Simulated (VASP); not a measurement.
Something may be wrong with this VASP 6.6.1 calculation of GaSb.

INCAR

```
SYSTEM = GaSb
PREC = Accurate ; ENCUT = 600
EDIFF = 1E-7 ; ISMEAR = 0
SIGMA = 0.02 ; LREAL = .FALSE.
LASPH = .TRUE. ; GGA_COMPAT = .FALSE.
ALGO = Normal ; NELM = 80
ISIF = 3 ; LWAVE = .FALSE.
LCHARG = .FALSE. ; GGA = PE
IVDW = 12 ; VDW_RADIUS = 4.0
IBRION = 2 ; EDIFFG = -0.005
NSW = 20 ; KPAR = 2
```

File KPOINTS:

```
k-points
0
Gamma
  5 5 5
```

POSCAR

```
GaSb
1.0
    0.0000000000      3.0590000000      3.0590000000
    3.0590000000      0.0000000000      3.0590000000
    3.0590000000      3.0590000000      0.0000000000
Sb Ga
1 1
Direct
    0.7500000000      0.7500000000      0.7500000000
    0.0000000000      0.0000000000      0.0000000000
```

Potentials or basis: VASP PAW PBE potentials, release 64 (Sb, Ga_d).

The run is started by

```console
$ cat potpaw_PBE.64/Sb/POTCAR potpaw_PBE.64/Ga_d/POTCAR > POTCAR
$ mpirun -np 2 vasp_std > vasp.out
```

OUTCAR:

```text
SYSTEM = GaSb
   PREC = Accurate
   ENCUT = 600
   EDIFF = 1E-7
   ISMEAR = 0
   LREAL = .FALSE.
   LASPH = .TRUE.
   NELM = 80
   ISIF = 3
   GGA = PE
   IVDW = 12
   IBRION = 2
   EDIFFG = -0.005
   NSW = 20
 IVDW          = 12

 s9            =  0.00000000  s9, scaling of the three-body dispersion

 ion  position               nearest neighbor table
   1  0.750  0.750  0.750-   2 2.65   2 2.65   2 2.65   2 2.65
   2  0.000  0.000  0.000-   1 2.65   1 2.65   1 2.65   1 2.65

  LATTYP: Found a face centered cubic cell.
 ALAT       =     6.1180000000

  Lattice vectors:

 A1 = (   0.0000000000,   3.0590000000,   3.0590000000)
 A2 = (   3.0590000000,   0.0000000000,   3.0590000000)
 A3 = (   3.0590000000,   3.0590000000,   0.0000000000)

Analysis of symmetry for initial positions (statically):
[... 170 lines left out ...]
 val. band max:        4.8876206038   @ k =   0.0000   0.0000   0.0000
 cond. band min:       4.9202647661   @ k =   0.0000   0.0000   0.0000
[... 1 line left out ...]
 Fermi energy:         4.9086453805

[... 160 lines left out ...]
------------------------ aborting loop because EDIFF is reached ----------------------------------------

 Edisp (eV)   -0.11711

 E8    (eV) :    -0.0615
[... 111 lines left out ...]
--------------------------------------- Ionic step        4  -------------------------------------------

 number of electron      17.9999991 magnetization

 Free energy of the ion-electron system (eV)
  ---------------------------------------------------
  ext. energy  EPLUGINS =         0.00000000
  ---------------------------------------------------
  free energy    TOTEN  =        -7.30223418 eV

  energy without entropy =       -7.30198736  energy(sigma->0) =       -7.30211077

 E-fermi :   4.3731     XC(G=0):  -8.8490

 val. band max:        4.3670053662   @ k =   0.0000   0.0000   0.0000
 cond. band min:       4.7296381754   @ k =   0.4000   0.0000   0.0000
[... 1 line left out ...]
 Fermi energy:         4.3730966766

[... 160 lines left out ...]
------------------------ aborting loop because EDIFF is reached ----------------------------------------

 Edisp (eV)   -0.11683

 E8    (eV) :    -0.0614
[... 25 lines left out ...]
  FREE ENERGIE OF THE ION-ELECTRON SYSTEM (eV)
  ---------------------------------------------------
  free  energy   TOTEN  =        -7.4190681403 eV

  energy  without entropy=       -7.4188213206  energy(sigma->0) =       -7.41894473

 reached required accuracy - stopping structural energy minimisation
```

On the terminal:

```text
POSCAR found type information on POSCAR SbGa
 POSCAR found :  2 types and       2 ions
[... 37 lines left out ...]
 search vector abs. value=  0.505E-09
 reached required accuracy - stopping structural energy minimisation
```

Task: Diagnose the run.

Result: The calculation finished and met its thresholds. The input holds a flaw that was put in on purpose: pair cutoff far too short. The program doesn't stop on it, so the numbers can't be trusted though the run ends normally.

The VASP run behind this (2 atoms in its input) took 12 s on 2 MPI ranks of Intel Xeon 6975P-C (Granite Rapids). The host was shared with other jobs, which can slow a run.
